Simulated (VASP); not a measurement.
# Si11AsN16 (a cell with a defect) in VASP: notebook

Si11AsN16 (a cell with a defect) is run at these levels: PBE; tasks: single point.

Everything below comes from runs of VASP 6.6.1. Logs are shortened: lines on timing, memory, paths and dates and some standing lists are left out, and cuts for length are marked.

## Step 1: The cell of the first run

The cell holds a defect, 28 atoms: a = 7.663 Å, b = 7.663 Å, c = 5.852 Å, α = 90.00°, β = 90.00°, γ = 120.00°.

## Step 2: Single point, PBE, collinear spin

INCAR reads:

```
PREC     = Accurate       # precision mode
ENCUT    = 520            # plane-wave cutoff, eV
EDIFF    = 1E-6           # SCF threshold, eV
ISMEAR   = -1             # smearing method
SIGMA    = 0.01           # smearing width, eV
LREAL    = False          # projectors in reciprocal space
LASPH    = True           # aspherical terms in the spheres
NELM     = 200            # most SCF steps
ALGO     = Normal         # electronic algorithm
ISIF     = 2              # what is computed and relaxed
LWAVE    = False          # write WAVECAR
LCHARG   = False          # write CHGCAR
ISPIN    = 2              # spin polarisation
MAGMOM   = 0 0.01 0 0 0 0 0 0 0 0 0 0 0 0 0 0 0.19 0.03 0 0 0.12 0.01 0.03 0 0.1 0.02 0 0.15 # initial moments
LORBIT   = 11             # projections on sites
NUPDOWN  = 1.0            # fixed moment
GGA      = PE             # functional
NBANDS   = 88             # bands
GGA_COMPAT= False
```

KPOINTS reads:

```
Automatic mesh
0
Gamma
  1 1 1
```

POSCAR reads:

```
Si11AsN16
1.0
    7.6633883346      0.0000000000      0.0000000000
   -3.8316941673      6.6366889768      0.0000000000
    0.0000000000      0.0000000000      5.8522779955
Si N As
11 16 1
Direct
    0.2366431029      0.8283035070      0.3727712142
    0.3995192650      0.2283724306      0.1215391050
    0.8270168581      0.5935280494      0.1267863855
    0.1666922871      0.4127601358      0.3638401904
    0.5950638431      0.7670418437      0.3725770671
    0.7611310110      0.1733435063      0.1243289411
    0.2369458913      0.8273859280      0.8755953916
    0.8370541941      0.6004216641      0.6276902876
    0.1697781171      0.4106593471      0.8742693817
    0.5952564358      0.7660178230      0.8738322593
    0.7776855916      0.1718405796      0.6261038785
    0.3360410640      0.6694873149      0.3695799824
    0.6595126796      0.3328981831      0.1345958753
    0.9743349471      0.6751711155      0.3743777002
    0.3096147636      0.9711014628      0.1237518055
    0.6699937652      0.6977220837      0.1238017071
    0.2968336021      0.2879905953      0.3420817921
    0.0191626615      0.3454418990      0.1175326530
    0.7047350901      0.0291914558      0.3746170737
    0.3362682399      0.6679469699      0.8709652702
    0.6967820854      0.3423680733      0.6430382552
    0.9750014801      0.6788390024      0.8796869062
    0.3035829939      0.9672203320      0.6247053598
    0.6677433167      0.6925141067      0.6228434165
    0.3099714160      0.2910410151      0.8879613894
    0.0365682305      0.3338959895      0.6202792708
    0.7043957023      0.0273579322      0.8748534837
    0.4129589263      0.2476602993      0.6180267007
```

Potentials or basis: VASP PAW PBE potentials, release 64 (Si, N, As).

Started as:

```bash
> cat potpaw_PBE.64/Si/POTCAR potpaw_PBE.64/N/POTCAR potpaw_PBE.64/As/POTCAR > POTCAR
> mpirun -np 1 vasp_gam > vasp.out
```

OUTCAR:

```text
PREC = Accurate
   ENCUT = 520
   EDIFF = 1E-6
   ISMEAR = -1
   LREAL = False
   LASPH = True
   NELM = 200
   ISIF = 2
   ISPIN = 2
   LORBIT = 11
   NUPDOWN = 1.0
   GGA = PE

 ion  position               nearest neighbor table
   1  0.237  0.828  0.373-  12 1.73  15 1.74  23 1.74  14 1.75   7 2.91   7 2.94   4 2.95   5 3.01
                             2 3.05   8 3.05   3 3.08
   2  0.400  0.228  0.122-  17 1.69  25 1.70  15 1.73  13 1.74  28 2.91  28 2.95   6 3.00   7 3.04
                             1 3.05   3 3.07   9 3.10   4 3.12
   3  0.827  0.594  0.127-  16 1.75  14 1.75  22 1.75  13 1.75   8 2.92   8 2.93   6 3.00   5 3.06
                             2 3.07  10 3.07   1 3.08   7 3.10
   4  0.167  0.413  0.364-  17 1.70  12 1.73  26 1.73  18 1.74   9 2.87   1 2.95   9 2.99  11 3.02
                             5 3.04   6 3.05   2 3.12
   5  0.595  0.767  0.373-  12 1.74  16 1.74  19 1.75  24 1.76  10 2.92  10 2.93   1 3.01   4 3.04
                             3 3.06  11 3.07   6 3.08   8 3.11
   6  0.761  0.173  0.124-  18 1.74  13 1.75  19 1.75  27 1.76  11 2.92  11 2.94   3 3.00   2 3.00
                             4 3.05   5 3.08  10 3.09   9 3.09
   7  0.237  0.827  0.876-  20 1.73  23 1.74  15 1.74  22 1.74   1 2.91   1 2.94   9 2.97  10 3.01
                             8 3.03   2 3.04   3 3.10
   8  0.837  0.600  0.628-  21 1.72  22 1.74  14 1.74  24 1.76   3 2.92   3 2.93  28 3.01   7 3.03
                             1 3.05  10 3.08  11 3.08   5 3.11
   9  0.170  0.411  0.874-  25 1.73  26 1.73  20 1.73  18 1.74   4 2.87   7 2.97   4 2.99  11 3.00
[... 6 lines left out ...]
  13  0.660  0.333  0.135-   2 1.74   6 1.75   3 1.75
  14  0.974  0.675  0.374-   8 1.74   1 1.75   3 1.75
  15  0.310  0.971  0.124-   2 1.73   7 1.74   1 1.74
  16  0.670  0.698  0.124-   5 1.74  10 1.74   3 1.75
  17  0.297  0.288  0.342-   2 1.69   4 1.70  28 1.94
[... 8 lines left out ...]
  26  0.037  0.334  0.620-   9 1.73   4 1.73  11 1.74
  27  0.704  0.027  0.875-  10 1.74  11 1.74   6 1.76
  28  0.413  0.248  0.618-  25 1.87  23 1.88  21 1.92  17 1.94   2 2.91   2 2.95   8 3.01

  LATTYP: Found a hexagonal cell.
 ALAT       =     7.6633883346
 C/A-ratio  =     0.7636671587

  Lattice vectors:

 A1 = (   7.6633883346,   0.0000000000,   0.0000000000)
 A2 = (  -3.8316941673,   6.6366889768,   0.0000000000)
 A3 = (   0.0000000000,   0.0000000000,   5.8522779955)

Analysis of symmetry for initial positions (statically):
=====================================================================
 Subroutine PRICEL returns:
 Original cell was already a primitive cell.

 Routine SETGRP: Setting up the symmetry group for a
 hexagonal supercell.

 Subroutine GETGRP returns: Found  1 space group operations
 (whereof  1 operations were pure point group operations)
 out of a pool of 24 trial point group operations.

The static configuration has the point symmetry C_1 .

Analysis of symmetry for dynamics (positions and initial velocities):
[... 202 lines left out ...]

 val. band max:        8.4640698410   @ k =   0.0000   0.0000   0.0000
 cond. band min:       9.0482567945   @ k =   0.0000   0.0000   0.0000
 fundamental gap:      0.5841869536
 Fermi energy:         8.7335978390

 spin component 1

 k-point     1 :       0.0000    0.0000    0.0000
  band No.  band energies     occupation
      1     -11.6588      1.00000
      2     -10.2828      1.00000
      3     -10.1025      1.00000
      4      -9.5655      1.00000
      5      -9.4193      1.00000
      6      -9.3594      1.00000
[... 68 lines left out ...]
     75      12.1059      0.00000
     76      12.6344      0.00000
 Fermi energy:         6.6652225986

 spin component 2

 k-point     1 :       0.0000    0.0000    0.0000
  band No.  band energies     occupation
      1     -11.5952      1.00000
      2     -10.2027      1.00000
      3     -10.0683      1.00000
      4      -9.4840      1.00000
      5      -9.3934      1.00000
      6      -9.3057      1.00000
[... 68 lines left out ...]
     75      12.1781      0.00000
     76      12.7722      0.00000
 [bands above 76 left out]

------------------------ aborting loop because EDIFF is reached ----------------------------------------

  FORCE on cell =-STRESS in cart. coord.  units (eV):
  Direction    XX          YY          ZZ          XY          YZ          ZX
  --------------------------------------------------------------------------------------
  -------------------------------------------------------------------------------------
  Total        2.2555828     -1.5342547     32.8776544     -1.4311578      0.4100025      1.3469518
  in kB       12.1414932     -8.2586830    176.9759129     -7.7037264      2.2069874      7.2504572
  external PRESSURE =      60.2862410 kB  Pullay stress =       0.0000000 kB

 VOLUME and BASIS-vectors are now :
 -----------------------------------------------------------------------------
  energy-cutoff  :      520.00
  volume of cell :      297.64
      direct lattice vectors                 reciprocal lattice vectors
     7.663388335  0.000000000  0.000000000     0.130490581  0.075338772  0.000000000
    -3.831694167  6.636688977  0.000000000     0.000000000  0.150677545  0.000000000
     0.000000000  0.000000000  5.852277995     0.000000000  0.000000000  0.170873633

 POSITION                                       TOTAL-FORCE (eV/Angst)
 -----------------------------------------------------------------------------------
     -1.36032      5.49719      2.18156        -0.104939      0.242827     -0.081491
      2.18662      1.51564      0.71128        -0.934915      0.352149     -0.097438
      4.06353      3.93906      0.74199         0.200082      0.275178      0.013715
     -0.30414      2.73936      2.12929        -0.033578     -0.178263     -0.034156
      1.62114      5.09062      2.18042         0.295801     -0.246601     -0.047829
      5.16864      1.15043      0.72761         0.253597     -0.149118     -0.079658
[... 20 lines left out ...]
      5.29323      0.18157      5.11989         0.050358      0.533000     -0.046137
      2.21571      1.64364      3.61686        -0.546213      0.186946      0.199685
 -----------------------------------------------------------------------------------
    total drift:                                0.000375      0.000633     -0.000103

  FREE ENERGIE OF THE ION-ELECTRON SYSTEM (eV)
  ---------------------------------------------------
  free  energy   TOTEN  =      -217.9141656420 eV

  energy  without entropy=     -217.9141656420  energy(sigma->0) =     -217.91416564

 total charge

# of ion       s       p       d       tot
------------------------------------------
    1        0.663   0.971   0.000   1.633
    2        0.678   1.006   0.000   1.684
    3        0.662   0.949   0.000   1.611
    4        0.665   0.985   0.000   1.651
    5        0.661   0.957   0.000   1.618
    6        0.663   0.949   0.000   1.612
[... 20 lines left out ...]
   27        1.200   2.744   0.000   3.944
   28        1.276   1.288   0.214   2.779
--------------------------------------------------
tot         27.973  55.668   0.214  83.856

 magnetization (x)

# of ion       s       p       d       tot
------------------------------------------
    1       -0.000   0.002   0.000   0.002
    2        0.006   0.009   0.000   0.015
    3        0.001   0.002   0.000   0.002
    4       -0.000   0.000   0.000  -0.000
    5        0.000  -0.000   0.000   0.000
    6        0.000   0.001   0.000   0.001
[... 20 lines left out ...]
   27        0.000   0.000   0.000   0.000
   28        0.183   0.020   0.005   0.209
--------------------------------------------------
tot          0.297   0.394   0.005   0.696
```

Wall time 88 s (1 thread of Intel Xeon 6975P-C (Granite Rapids), shared host); peak memory 0.53 GiB.

Results:

| Property | Result |
| --- | --- |
| Free energy | -217.9142 eV |
| Pressure | 6.0 GPa |
| Largest force | 1.062 eV/Å |
| Net moment | 1.00 μB per cell |
| Site moments | Si +0.00, +0.01, -0.00 (each value once); N -0.00, +0.00, +0.18, +0.03, +0.11, +0.01, +0.09 (each value once); As +0.21 μB |
| Valence electrons inside the program's atomic spheres | Si 1.63, 1.68, 1.61, 1.65, 1.62, 1.64 (each value once); N 3.97, 3.95, 3.96, 3.93, 3.94, 3.92, 3.90 (each value once); As 2.78 |

Forces in eV/Å, atoms in the order of the input:
```
Si  -0.105  0.243 -0.081
Si  -0.935  0.352 -0.097
Si   0.200  0.275  0.014
Si  -0.034 -0.178 -0.034
Si   0.296 -0.247 -0.048
Si   0.254 -0.149 -0.080
Si  -0.096  0.261  0.177
Si   0.211  0.509 -0.011
Si   0.069 -0.244  0.097
Si   0.285 -0.228  0.084
Si   0.309 -0.383 -0.011
N   -0.076  0.043  0.168
N   -0.216 -0.106 -0.075
N   -0.425 -0.131  0.082
N    0.134 -0.737 -0.008
N   -0.417  0.376  0.026
N    0.866 -0.489 -0.373
N    0.060  0.207  0.002
N    0.007  0.607  0.131
N   -0.055  0.030  0.044
N   -0.162 -0.218 -0.236
N   -0.454 -0.088 -0.157
N    0.077 -0.510 -0.170
N   -0.362  0.269  0.030
N    0.588 -0.173  0.358
N    0.480 -0.011  0.017
N    0.050  0.533 -0.046
As  -0.546  0.187  0.200
```

Stress tensor (GPa, compression positive):
```
 1.21 -0.77  0.73
-0.77 -0.83  0.22
 0.73  0.22 17.70
```

Caveat: the k points lie up to 1.07 Å⁻¹ apart, too coarse for converged energies, forces and pressures; the total moment is fixed, so each spin has its own Fermi level and the state may be an excited one.

(Continued in part 2 of 2.)
